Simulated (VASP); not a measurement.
# LaNiSn in VASP: notebook

The runs below take LaNiSn through single point, with PBEsol.

All numbers are computed with VASP 6.6.1; they aren't measurements. Logs are shortened: lines on timing, memory, paths and dates and some standing lists are left out, and cuts for length are marked.

**1. The cell of the first run**

The cell holds a disordered packing, 18 atoms: a = 7.538 Å, b = 7.538 Å, c = 7.538 Å, α = 90.00°, β = 90.00°, γ = 90.00°.

**2. Single point, PBEsol**

INCAR reads:

```
SYSTEM = LaNiSn
ALGO = Normal
EDIFF = 1E-6
ENCUT = 520
GGA = PS
ISIF = 2
ISMEAR = 0
LASPH = .True.
LCHARG = .False.
LREAL = Auto
LWAVE = .False.
NBANDS = 120
NELM = 60
PREC = Accurate
SIGMA = 0.05
```

KPOINTS reads:

```
k-points
0
Gamma
  1 1 1
  0 0 0
```

POSCAR reads:

```
LaNiSn
1.0
    7.5375556684      0.0000000000      0.0000000000
    0.0000000000      7.5375556684      0.0000000000
    0.0000000000      0.0000000000      7.5375556684
La Ni Sn
6 6 6
Direct
    0.7349561266      0.9569696172      0.1339456643
    0.7069493848      0.4417776845      0.5224666698
    0.2661359932      0.4543224041      0.5826619142
    0.2631249567      0.9346513068      0.1030371913
    0.3722698661      0.9358460551      0.5899887286
    0.2079776020      0.4137517426      0.0911990292
    0.6459103841      0.7435907965      0.7599896346
    0.3599592716      0.6667973858      0.3034157861
    0.3512504119      0.1846129130      0.3681388067
    0.6455296959      0.7301003774      0.3977535069
    0.3539091678      0.6824032599      0.8583368650
    0.5602010219      0.2760095397      0.1824334087
    0.9654606224      0.1657852899      0.7952745716
    0.0005248911      0.1569500388      0.3936408213
    0.5584701437      0.2268662561      0.8529598022
    0.6186476352      0.5770415125      0.0572833658
   -0.0014670039      0.7276082312      0.3865703931
    0.9886602120      0.7295641023      0.8039111463
```

Potentials or basis: VASP PAW PBE potentials, release 64 (La, Ni, Sn_d).

The run is started by

```
cat potpaw_PBE.64/La/POTCAR potpaw_PBE.64/Ni/POTCAR potpaw_PBE.64/Sn_d/POTCAR > POTCAR
mpirun -np 1 vasp_gam > vasp.out
```

OUTCAR:

```text
SYSTEM = LaNiSn
   EDIFF = 1E-6
   ENCUT = 520
   GGA = PS
   ISIF = 2
   ISMEAR = 0
   LASPH = .True.
   LREAL = Auto
   NELM = 60
   PREC = Accurate

 ion  position               nearest neighbor table
   1  0.735  0.957  0.134-  10 2.71  12 2.77  16 3.05  14 3.18  15 3.22  17 3.25   7 3.31  13 3.47
                             4 3.57  18 3.58
   2  0.707  0.442  0.522-  10 2.41   7 2.93  12 3.06  15 3.18  14 3.23  17 3.24   3 3.35  13 3.51
                            18 3.70  16 3.71
   3  0.266  0.454  0.583-   9 2.68   8 2.74  11 2.78  17 3.24  14 3.33   2 3.35  18 3.39  15 3.46
                            13 3.53
   4  0.263  0.935  0.103-   8 2.62  11 2.74   9 2.83  17 3.31  14 3.39  18 3.43   1 3.57   6 3.64
                            15 3.66  13 3.67
   5  0.372  0.936  0.590-   9 2.52  11 2.79   7 2.83  10 2.96   8 2.96  15 3.27  17 3.57  14 3.58
                            18 3.66
   6  0.208  0.414  0.091-   8 2.74  11 2.90   9 2.92  12 2.93  16 3.34  14 3.37  13 3.44  15 3.49
                            17 3.61  18 3.62   4 3.64
   7  0.646  0.744  0.760-  11 2.37  16 2.58  18 2.61  10 2.73   5 2.83   2 2.93   1 3.31
   8  0.360  0.667  0.303-  10 2.32   4 2.62   3 2.74   6 2.74  16 2.78  17 2.83   5 2.96
   9  0.351  0.185  0.368-  12 2.22   5 2.52  14 2.66   3 2.68   4 2.83   6 2.92
  10  0.646  0.730  0.398-   8 2.32   2 2.41  17 2.66   1 2.71   7 2.73  16 2.82   5 2.96
  11  0.354  0.682  0.858-   7 2.37  16 2.62   4 2.74   3 2.78   5 2.79  18 2.81   6 2.90
  12  0.560  0.276  0.182-   9 2.22  16 2.50  15 2.51   1 2.77   6 2.93   2 3.06
  13  0.965  0.166  0.795-  14 3.04  15 3.13  18 3.29   6 3.44   1 3.47   2 3.51   3 3.53   4 3.67

  14  0.001  0.157  0.394-   9 2.66  13 3.04   1 3.18   2 3.23  17 3.24   3 3.33   6 3.37   4 3.39
                             5 3.58
  15  0.558  0.227  0.853-  12 2.51  16 3.09  13 3.13   2 3.18   1 3.22   5 3.27   3 3.46   6 3.49
                             4 3.66
  16  0.619  0.577  0.057-  12 2.50   7 2.58  11 2.62   8 2.78  10 2.82   1 3.05  15 3.09   6 3.34
                            18 3.57   2 3.71
  17  0.999  0.728  0.387-  10 2.66   8 2.83  18 3.15  14 3.24   3 3.24   2 3.24   1 3.25   4 3.31
                             5 3.57   6 3.61
  18  0.989  0.730  0.804-   7 2.61  11 2.81  17 3.15  13 3.29   3 3.39   4 3.43  16 3.57   1 3.58
                             6 3.62   5 3.66   2 3.70

  LATTYP: Found a simple cubic cell.
 ALAT       =     7.5375556684

  Lattice vectors:

 A1 = (   7.5375556684,   0.0000000000,   0.0000000000)
 A2 = (   0.0000000000,   7.5375556684,   0.0000000000)
 A3 = (   0.0000000000,   0.0000000000,   7.5375556684)

Analysis of symmetry for initial positions (statically):
=====================================================================
 Subroutine PRICEL returns:
 Original cell was already a primitive cell.

 Routine SETGRP: Setting up the symmetry group for a
 simple cubic supercell.

 Subroutine GETGRP returns: Found  1 space group operations
 (whereof  1 operations were pure point group operations)
 out of a pool of 48 trial point group operations.

The static configuration has the point symmetry C_1 .

Analysis of symmetry for dynamics (positions and initial velocities):
=====================================================================
 Subroutine PRICEL returns:
 Original cell was already a primitive cell.

 Routine SETGRP: Setting up the symmetry group for a
 simple cubic supercell.

 Subroutine GETGRP returns: Found  1 space group operations
 (whereof  1 operations were pure point group operations)
 out of a pool of 48 trial point group operations.

The dynamic configuration has the point symmetry C_1 .

 Subroutine INISYM returns: Found  1 space group operations
 (whereof  1 operations are pure point group operations),
 and found     1 'primitive' translations

----------------------------------------------------------------------------------------

                                     Primitive cell

  volume of cell :     428.2443

  direct lattice vectors                    reciprocal lattice vectors
     7.537555668  0.000000000  0.000000000     0.132669004  0.000000000  0.000000000
     0.000000000  7.537555668  0.000000000     0.000000000  0.132669004  0.000000000
     0.000000000  0.000000000  7.537555668     0.000000000  0.000000000  0.132669004

  length of vectors
     7.537555668  7.537555668  7.537555668     0.132669004  0.132669004  0.132669004

  position of ions in fractional coordinates (direct lattice)
     0.734956127  0.956969617  0.133945664
     0.706949385  0.441777685  0.522466670
     0.266135993  0.454322404  0.582661914
     0.263124957  0.934651307  0.103037191
     0.372269866  0.935846055  0.589988729
     0.207977602  0.413751743  0.091199029
[... 10 lines left out ...]
     0.998532996  0.727608231  0.386570393
     0.988660212  0.729564102  0.803911146

  ion indices of the primitive-cell ions
   primitive index   ion index
                 1           1
                 2           2
                 3           3
                 4           4
                 5           5
                 6           6
[... 10 lines left out ...]
                17          17
                18          18

----------------------------------------------------------------------------------------

 KPOINTS: k-points

Automatic generation of k-mesh.
 Grid dimensions read from file:
 generate k-points for:    1    1    1

 Generating k-lattice:

  Cartesian coordinates                     Fractional coordinates (reciprocal lattice)
     0.132669004  0.000000000  0.000000000     1.000000000  0.000000000  0.000000000
     0.000000000  0.132669004  0.000000000     0.000000000  1.000000000  0.000000000
     0.000000000  0.000000000  0.132669004     0.000000000  0.000000000  1.000000000

  Length of vectors
     0.132669004  0.132669004  0.132669004

  Shift w.r.t. Gamma in fractional coordinates (k-lattice)
     0.000000000  0.000000000  0.000000000

 Subroutine IBZKPT returns following result:
 ===========================================

 Found      1 irreducible k-points:

 Following reciprocal coordinates:
            Coordinates               Weight
  0.000000  0.000000  0.000000      1.000000
   k-points           NKPTS =      1   k-points in BZ     NKDIM =      1   number of bands    NBANDS=    120
   number of dos      NEDOS =    301   number of ions     NIONS =     18
   total plane-waves  NPLWV = 175616
   dimension x,y,z NGX =    56 NGY =   56 NGZ =   56
   dimension x,y,z NGXF=   112 NGYF=  112 NGZF=  112
   ions per type =               6   6   6
   NGX,Y,Z   is equivalent  to a cutoff of  12.35, 12.35, 12.35 a.u.
   NGXF,Y,Z  is equivalent  to a cutoff of  24.70, 24.70, 24.70 a.u.
 SYSTEM =  LaNiSn
   PREC   = accura    normal or accurate (medium, high low for compatibility)
   ISTART =      0    job   : 0-new  1-cont  2-samecut
   ICHARG =      2    charge: 1-file 2-atom 10-const
   ISPIN  =      1    spin polarized calculation?
   LNONCOLLINEAR =      F non collinear calculations
   LSORBIT =      F    spin-orbit coupling
   LASPH  =      T    aspherical Exc in radial PAW
   ENCUT  =  520.0 eV  38.22 Ry    6.18 a.u.  14.01 14.01 14.01*2*pi/ulx,y,z
   NELM   =     60;   NELMIN=  2; NELMDL= -5     # of ELM steps
   EDIFF  = 0.1E-05   stopping-criterion for ELM
   LREAL  =      T    real-space projection
   EDIFFG = 0.1E-04   stopping-criterion for IOM
   NSW    =      0    number of steps for IOM
   IBRION =     -1    ionic relax: 0-MD 1-quasi-New 2-CG
   NFREE  =      0    steps in history (QN), initial steepest desc. (CG)
   ISIF   =      2    stress and relaxation
   ISYM   =      2    0-nonsym 1-usesym 2-fastsym
   POTIM  = 0.5000    time-step for ionic-motion
   TEBEG  =    0.0;   TEEND  =   0.0 temperature during run
   PSTRESS=    0.0 pullay stress
   NELECT =     210.0000    total number of electrons
   NUPDOWN=      -1.0000    fix difference up-down
   EMIN   =  10.00;   EMAX   =-10.00  energy-range for DOS
   EFERMI =   0.00;   METHOD = LEGACY
   ISMEAR =     0;   SIGMA  =   0.05  broadening in eV -4-tet -1-fermi 0-gaus
   EFERMI_NEDOS =   21; number of points for ismear=-14 and -15
   IALGO  =     38    algorithm
   IMIX   =      4    mixing-type and parameters
     AMIX     =   0.40;   BMIX     =  1.00
     AMIX_MAG =   1.60;   BMIX_MAG =  1.00
  volume/ion in A,a.u.               =      23.79       160.55
  Fermi-wavevector in a.u.,A,eV,Ry     =   1.290974  2.439587 22.675648  1.666613
  Thomas-Fermi vector in A             =   2.422772
   LORBIT       =      0    0 simple, 1 ext, 2 COOP (PROOUT), +10 PAW based schemes
   GGA     = PS    functional components
   LHFCALC =     F    Hartree Fock is set to
   AEXX    =    0.0000 exact exchange contribution
   IVDW    =     0    specifies the selected vdW correction
   LEPSILON=     F    determine dielectric tensor
   LRPA    =     F    only Hartree local field effects (RPA)
 non-spin polarized calculation
 Gauss-broadening in eV      SIGMA  =   0.05
  energy-cutoff  :      520.00
  volume of cell :      428.24
 maximum number of plane-waves:      5757
   NGX = 29   NGY = 29   NGZ = 29

 number of electron     209.9999995 magnetization

 Free energy of the ion-electron system (eV)
  ---------------------------------------------------
  ext. energy  EPLUGINS =         0.00000000
  ---------------------------------------------------
  free energy    TOTEN  =      -105.46324646 eV

  energy without entropy =     -105.46324646  energy(sigma->0) =     -105.46324646

 E-fermi :   8.3001     XC(G=0): -10.6860

 val. band max:        8.0843450238   @ k =   0.0000   0.0000   0.0000
 cond. band min:       8.5156223607   @ k =   0.0000   0.0000   0.0000
 fundamental gap:      0.4312773369
 Fermi energy:         8.3000675363

 k-point     1 :       0.0000    0.0000    0.0000
  band No.  band energies     occupation
      1     -24.3946      2.00000
      2     -24.0058      2.00000
      3     -23.9297      2.00000
      4     -23.9179      2.00000
      5     -23.8105      2.00000
      6     -23.7464      2.00000
[... 109 lines left out ...]
    116      10.1061      0.00000
    117      10.1402      0.00000
 [bands above 117 left out]

------------------------ aborting loop because EDIFF is reached ----------------------------------------

  FORCE on cell =-STRESS in cart. coord.  units (eV):
  Direction    XX          YY          ZZ          XY          YZ          ZX
  --------------------------------------------------------------------------------------
  -------------------------------------------------------------------------------------
  Total       -0.8053408      2.3140087     -1.6949063      3.3376107     -3.4862397      0.5565409
  in kB       -3.0129970      8.6573302     -6.3411011     12.4869008    -13.0429619      2.0821694
  external PRESSURE =      -0.2322560 kB  Pullay stress =       0.0000000 kB

 VOLUME and BASIS-vectors are now :
 -----------------------------------------------------------------------------
  energy-cutoff  :      520.00
  volume of cell :      428.24
      direct lattice vectors                 reciprocal lattice vectors
     7.537555668  0.000000000  0.000000000     0.132669004  0.000000000  0.000000000
     0.000000000  7.537555668  0.000000000     0.000000000  0.132669004  0.000000000
     0.000000000  0.000000000  7.537555668     0.000000000  0.000000000  0.132669004

 POSITION                                       TOTAL-FORCE (eV/Angst)
 -----------------------------------------------------------------------------------
      5.53977      7.21321      1.00962        -0.027395     -0.006648      0.004912
      5.32867      3.32992      3.93812         0.016530     -0.055072      0.030748
      2.00601      3.42448      4.39185        -0.008898      0.019988      0.018174
      1.98332      7.04499      0.77665         0.018920      0.009048      0.005914
      2.80600      7.05399      4.44707         0.018587     -0.038642      0.035300
      1.56764      3.11868      0.68742        -0.002525     -0.000467     -0.004609
[... 10 lines left out ...]
      7.52650      5.48439      2.91380        -0.000071     -0.018852      0.022145
      7.45208      5.49913      6.05953         0.005738     -0.019173     -0.022613
 -----------------------------------------------------------------------------------
    total drift:                               -0.006209     -0.033797     -0.005122

  FREE ENERGIE OF THE ION-ELECTRON SYSTEM (eV)
  ---------------------------------------------------
  free  energy   TOTEN  =      -105.4632464561 eV

  energy  without entropy=     -105.4632464557  energy(sigma->0) =     -105.46324646
```

Run time: 2.5 min. Hardware: 1 thread of Intel Xeon Platinum 8488C (Sapphire Rapids), shared host; peak memory 0.43 GiB.

Results:

* Free energy: -105.4632 eV
* Pressure: 0.0 GPa
* Largest force: 0.077 eV/Å

Forces on the atoms (eV/Å):
```
La  -0.027 -0.007  0.005
La   0.017 -0.055  0.031
La  -0.009  0.020  0.018
La   0.019  0.009  0.006
La   0.019 -0.039  0.035
La  -0.003  0.000 -0.005
Ni   0.004 -0.001 -0.006
Ni   0.006 -0.007  0.014
Ni   0.005  0.025 -0.040
Ni  -0.008  0.073 -0.024
Ni  -0.004  0.005  0.009
Ni   0.001  0.000  0.016
Sn  -0.003 -0.016  0.005
Sn  -0.010 -0.005  0.004
Sn  -0.016  0.010 -0.045
Sn   0.004  0.026 -0.023
Sn   0.000 -0.019  0.022
Sn   0.006 -0.019 -0.023
```

Caveat: the k points lie up to 0.83 Å⁻¹ apart, too coarse for converged energies, forces and pressures; the PAW data sets were made with another functional, which shifts forces and pressure a little; spin-orbit coupling is left out, which moves the levels of the heavy elements. Spin polarisation is off, so any magnetic state and its effect on volume and gap are missing.

(Part 1 of 2 ends here.)
